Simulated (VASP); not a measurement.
# YS (R-3m) in VASP: a series of runs, part 2 of 2

VASP 6.6.1. Earlier steps stand in the parts before.

### Step 4. Single point, PBEsol

Input file INCAR:

```
PREC = Accurate
ENCUT = 520
EDIFF = 1E-6
ISMEAR = 0
SIGMA = 0.15
LREAL = False
LASPH = True
NELM = 100
ALGO = Normal
ISIF = 2
LWAVE = False
LCHARG = True
GGA = PS
LELF = True
LVHAR = True
NBANDS = 16
```

Input file KPOINTS:

```
Automatic mesh
0
Gamma
  16 16 16
```

Input file POSCAR:

```
YS
1.0
    0.1426218892      2.8167823117      2.8167823117
    2.8167823117      0.1426218892      2.8167823117
    2.8167823117      2.8167823117      0.1426218892
Y S
1 1
Direct
    0.5000000000      0.5000000000      0.5000000000
    0.0000000000      0.0000000000      0.0000000000
```

Potentials or basis: VASP PAW PBE potentials, release 64 (Y_sv, S).

Run with:

```console
> cat potpaw_PBE.64/Y_sv/POTCAR potpaw_PBE.64/S/POTCAR > POTCAR
> mpirun -np 1 vasp_std > vasp.out
```

OUTCAR:

```text
PREC = Accurate
   ENCUT = 520
   EDIFF = 1E-6
   ISMEAR = 0
   LREAL = False
   LASPH = True
   NELM = 100
   ISIF = 2
   GGA = PS

 ion  position               nearest neighbor table
   1  0.500  0.500  0.500-   2 2.75   2 2.75   2 2.75   2 2.75   2 2.75   2 2.75
   2  0.000  0.000  0.000-   1 2.75   1 2.75   1 2.75   1 2.75   1 2.75   1 2.75

  LATTYP: Found a trigonal (rhomboedric) cell.
 ALAT       =     3.9860840666
 COS(alpha) =     0.5499279885

  Lattice vectors:

 A1 = (   0.1426218892,   2.8167823117,   2.8167823117)
 A2 = (   2.8167823117,   0.1426218892,   2.8167823117)
 A3 = (   2.8167823117,   2.8167823117,   0.1426218892)

Analysis of symmetry for initial positions (statically):
=====================================================================
 Subroutine PRICEL returns:
 Original cell was already a primitive cell.

 Routine SETGRP: Setting up the symmetry group for a
 trigonal (rhombohedral) supercell.

 Subroutine GETGRP returns: Found 12 space group operations
 (whereof 12 operations were pure point group operations)
 out of a pool of 12 trial point group operations.

The static configuration has the point symmetry D_3d.

Analysis of symmetry for dynamics (positions and initial velocities):
=====================================================================
 Subroutine PRICEL returns:
 Original cell was already a primitive cell.

 Routine SETGRP: Setting up the symmetry group for a
 trigonal (rhombohedral) supercell.

 Subroutine GETGRP returns: Found 12 space group operations
 (whereof 12 operations were pure point group operations)
 out of a pool of 12 trial point group operations.

The dynamic configuration has the point symmetry D_3d.

 Subroutine INISYM returns: Found 12 space group operations
 (whereof 12 operations are pure point group operations),
 and found     1 'primitive' translations

----------------------------------------------------------------------------------------

                                     Primitive cell

  volume of cell :      41.3063

  direct lattice vectors                    reciprocal lattice vectors
     0.142621889  2.816782312  2.816782312    -0.191591228  0.182357916  0.182357916
     2.816782312  0.142621889  2.816782312     0.182357916 -0.191591228  0.182357916
     2.816782312  2.816782312  0.142621889     0.182357916  0.182357916 -0.191591228

  length of vectors
     3.986084067  3.986084067  3.986084067     0.321272497  0.321272497  0.321272497

  position of ions in fractional coordinates (direct lattice)
     0.500000000  0.500000000  0.500000000
     0.000000000  0.000000000  0.000000000

  ion indices of the primitive-cell ions
   primitive index   ion index
                 1           1
                 2           2

----------------------------------------------------------------------------------------

 KPOINTS: Automatic mesh

Automatic generation of k-mesh.
 Grid dimensions read from file:
 generate k-points for:   16   16   16

 Generating k-lattice:

  Cartesian coordinates                     Fractional coordinates (reciprocal lattice)
    -0.011974452  0.011397370  0.011397370     0.062500000 -0.000000000 -0.000000000
     0.011397370 -0.011974452  0.011397370    -0.000000000  0.062500000 -0.000000000
     0.011397370  0.011397370 -0.011974452    -0.000000000 -0.000000000  0.062500000

  Length of vectors
     0.020079531  0.020079531  0.020079531

  Shift w.r.t. Gamma in fractional coordinates (k-lattice)
     0.000000000  0.000000000  0.000000000

 Subroutine IBZKPT returns following result:
 ===========================================

 Found    417 irreducible k-points:

 Following reciprocal coordinates:
            Coordinates               Weight
  0.000000  0.000000  0.000000      1.000000
  0.062500  0.000000  0.000000      6.000000
  0.125000  0.000000  0.000000      6.000000
  0.187500  0.000000  0.000000      6.000000
  0.250000  0.000000  0.000000      6.000000
  0.312500  0.000000 -0.000000      6.000000
[... 16 lines left out ...]
 -0.125000  0.062500  0.000000     12.000000
 -0.062500  0.062500  0.000000      6.000000
 [... further k-points ...]
   k-points           NKPTS =    417   k-points in BZ     NKDIM =    417   number of bands    NBANDS=     16
   number of dos      NEDOS =    301   number of ions     NIONS =      2
   total plane-waves  NPLWV =  27000
   dimension x,y,z NGX =    30 NGY =   30 NGZ =   30
   dimension x,y,z NGXF=    60 NGYF=   60 NGZF=   60
   ions per type =               1   1
   NGX,Y,Z   is equivalent  to a cutoff of  12.51, 12.51, 12.51 a.u.
   NGXF,Y,Z  is equivalent  to a cutoff of  25.02, 25.02, 25.02 a.u.
 SYSTEM =  unknown system
   PREC   = accura    normal or accurate (medium, high low for compatibility)
   ISTART =      0    job   : 0-new  1-cont  2-samecut
   ICHARG =      2    charge: 1-file 2-atom 10-const
   ISPIN  =      1    spin polarized calculation?
   LNONCOLLINEAR =      F non collinear calculations
   LSORBIT =      F    spin-orbit coupling
   LASPH  =      T    aspherical Exc in radial PAW
   ENCUT  =  520.0 eV  38.22 Ry    6.18 a.u.   7.41  7.41  7.41*2*pi/ulx,y,z
   NELM   =    100;   NELMIN=  2; NELMDL= -5     # of ELM steps
   EDIFF  = 0.1E-05   stopping-criterion for ELM
   LREAL  =      F    real-space projection
   EDIFFG = 0.1E-04   stopping-criterion for IOM
   NSW    =      0    number of steps for IOM
   IBRION =     -1    ionic relax: 0-MD 1-quasi-New 2-CG
   NFREE  =      0    steps in history (QN), initial steepest desc. (CG)
   ISIF   =      2    stress and relaxation
   ISYM   =      2    0-nonsym 1-usesym 2-fastsym
   POTIM  = 0.5000    time-step for ionic-motion
   TEBEG  =    0.0;   TEEND  =   0.0 temperature during run
   PSTRESS=    0.0 pullay stress
   NELECT =      17.0000    total number of electrons
   NUPDOWN=      -1.0000    fix difference up-down
   EMIN   =  10.00;   EMAX   =-10.00  energy-range for DOS
   EFERMI =   0.00;   METHOD = LEGACY
   ISMEAR =     0;   SIGMA  =   0.15  broadening in eV -4-tet -1-fermi 0-gaus
   EFERMI_NEDOS =   21; number of points for ismear=-14 and -15
   IALGO  =     38    algorithm
   IMIX   =      4    mixing-type and parameters
     AMIX     =   0.40;   BMIX     =  1.00
     AMIX_MAG =   1.60;   BMIX_MAG =  1.00
  volume/ion in A,a.u.               =      20.65       139.37
  Fermi-wavevector in a.u.,A,eV,Ry     =   1.217734  2.301184 20.175754  1.482876
  Thomas-Fermi vector in A             =   2.353044
   LORBIT       =      0    0 simple, 1 ext, 2 COOP (PROOUT), +10 PAW based schemes
   GGA     = PS    functional components
   LHFCALC =     F    Hartree Fock is set to
   AEXX    =    0.0000 exact exchange contribution
   IVDW    =     0    specifies the selected vdW correction
   LEPSILON=     F    determine dielectric tensor
   LRPA    =     F    only Hartree local field effects (RPA)
 non-spin polarized calculation
 Gauss-broadening in eV      SIGMA  =   0.15
  energy-cutoff  :      520.00
  volume of cell :       41.31
 maximum number of plane-waves:      1126
 NGX is ok and might be reduce to    30
   NGX = 15   NGY = 15   NGZ = 15

 number of electron      17.0000000 magnetization

 Free energy of the ion-electron system (eV)
  ---------------------------------------------------
  ext. energy  EPLUGINS =         0.00000000
  ---------------------------------------------------
  free energy    TOTEN  =       -15.45234325 eV

  energy without entropy =      -15.44310670  energy(sigma->0) =      -15.44772498

 E-fermi :   6.7182     XC(G=0): -10.6869

 val. band max:        6.7177597271   @ k =  -0.1250   0.2500   0.0625
 cond. band min:       6.7368449213   @ k =   0.1875   0.1875   0.1875
 fundamental gap:      0.0190851943
 Fermi energy:         6.7181678344

 k-point     1 :       0.0000    0.0000    0.0000
  band No.  band energies     occupation
      1     -36.5308      2.00000
      2     -16.5265      2.00000
      3     -16.4636      2.00000
      4     -16.4636      2.00000
      5      -8.3492      2.00000
      6       3.1129      2.00000
[... 8 lines left out ...]
     15      13.5426      0.00000
     16      19.1663      0.00000
[... 419 lines left out ...]
 k-point    24 :      -0.0625    0.0625    0.0000
  band No.  band energies     occupation
      1     -36.5273      2.00000
      2     -16.5272      2.00000
      3     -16.5137      2.00000
      4     -16.4718      2.00000
      5      -8.2260      2.00000
      6       2.8016      2.00000
[... 8 lines left out ...]
     15      14.1058      0.00000
     16      18.5136      0.00000

 [... further k-points ...]

------------------------ aborting loop because EDIFF is reached ----------------------------------------

  FORCE on cell =-STRESS in cart. coord.  units (eV):
  Direction    XX          YY          ZZ          XY          YZ          ZX
  --------------------------------------------------------------------------------------
  -------------------------------------------------------------------------------------
  Total       -0.3927561     -0.3927561     -0.3927561     -0.3335547     -0.3335547     -0.3335547
  in kB      -15.2341228    -15.2341228    -15.2341228    -12.9378329    -12.9378329    -12.9378329
  external PRESSURE =     -15.2341228 kB  Pullay stress =       0.0000000 kB

 VOLUME and BASIS-vectors are now :
 -----------------------------------------------------------------------------
  energy-cutoff  :      520.00
  volume of cell :       41.31
      direct lattice vectors                 reciprocal lattice vectors
     0.142621889  2.816782312  2.816782312    -0.191591228  0.182357916  0.182357916
     2.816782312  0.142621889  2.816782312     0.182357916 -0.191591228  0.182357916
     2.816782312  2.816782312  0.142621889     0.182357916  0.182357916 -0.191591228

 POSITION                                       TOTAL-FORCE (eV/Angst)
 -----------------------------------------------------------------------------------
      2.88809      2.88809      2.88809        -0.000000      0.000000     -0.000000
      0.00000      0.00000      0.00000         0.000000     -0.000000      0.000000
 -----------------------------------------------------------------------------------
    total drift:                                0.000000     -0.000000      0.000000

  FREE ENERGIE OF THE ION-ELECTRON SYSTEM (eV)
  ---------------------------------------------------
  free  energy   TOTEN  =       -15.4523432537 eV

  energy  without entropy=      -15.4431067025  energy(sigma->0) =      -15.44772498
```

stdout:

```text
POSCAR found type information on POSCAR Y S
 POSCAR found :  2 types and       2 ions
 scaLAPACK will be used
 -----------------------------------------------------------------------------
|                                                                             |
|                                                                             |
|     You enforced a specific xc type in the INCAR file but a different       |
|     I HOPE YOU KNOW WHAT YOU ARE DOING!                                     |
|                                                                             |
 -----------------------------------------------------------------------------

 LDA part: xc-table for (Slater+PW92), standard interpolation
 POSCAR, INCAR and KPOINTS ok, starting setup
 FFT: planning ... GRIDC
 FFT: planning ... GRID_SOFT
 FFT: planning ... GRID
 WAVECAR not read
 entering main loop
```

Run time: 2.7 min. Hardware: 1 thread of AMD EPYC 9R45 (Zen 5), shared host; peak memory 0.39 GiB.

What came out:

- Free energy: -15.4523 eV
- Pressure: -1.5 GPa
- Band gap on the k mesh: zero (an odd number of electrons rules out a gap without spin polarisation)

Stress tensor (GPa, compression positive):
```
-1.52 -1.29 -1.29
-1.29 -1.52 -1.29
-1.29 -1.29 -1.52
```

Caveat: the PAW data sets were made with another functional, which shifts forces and pressure a little.

### Step 5. Overview

```csv
cell,gap on the mesh (eV),pressure (GPa)
"a = 4.887 Å, angles 38.9°, 2 atoms",none,-0.7
"a = 3.792 Å, angles 63.2°, 2 atoms",none,-1.6
"a = 3.986 Å, angles 56.6°, 2 atoms",none,-1.5
```

Alike in all rows: task single point; level PBEsol; potentials or basis VASP PAW PBE potentials, release 64 (Y_sv, S); no spin polarisation; k mesh 16 × 16 × 16; cutoff (eV) 520; smearing gaussian 0.15 eV.

Caveats: the PAW data sets were made with another functional, which shifts forces and pressure a little.

Total energies depend on the potentials used, so only differences within one code and one set of settings carry meaning.
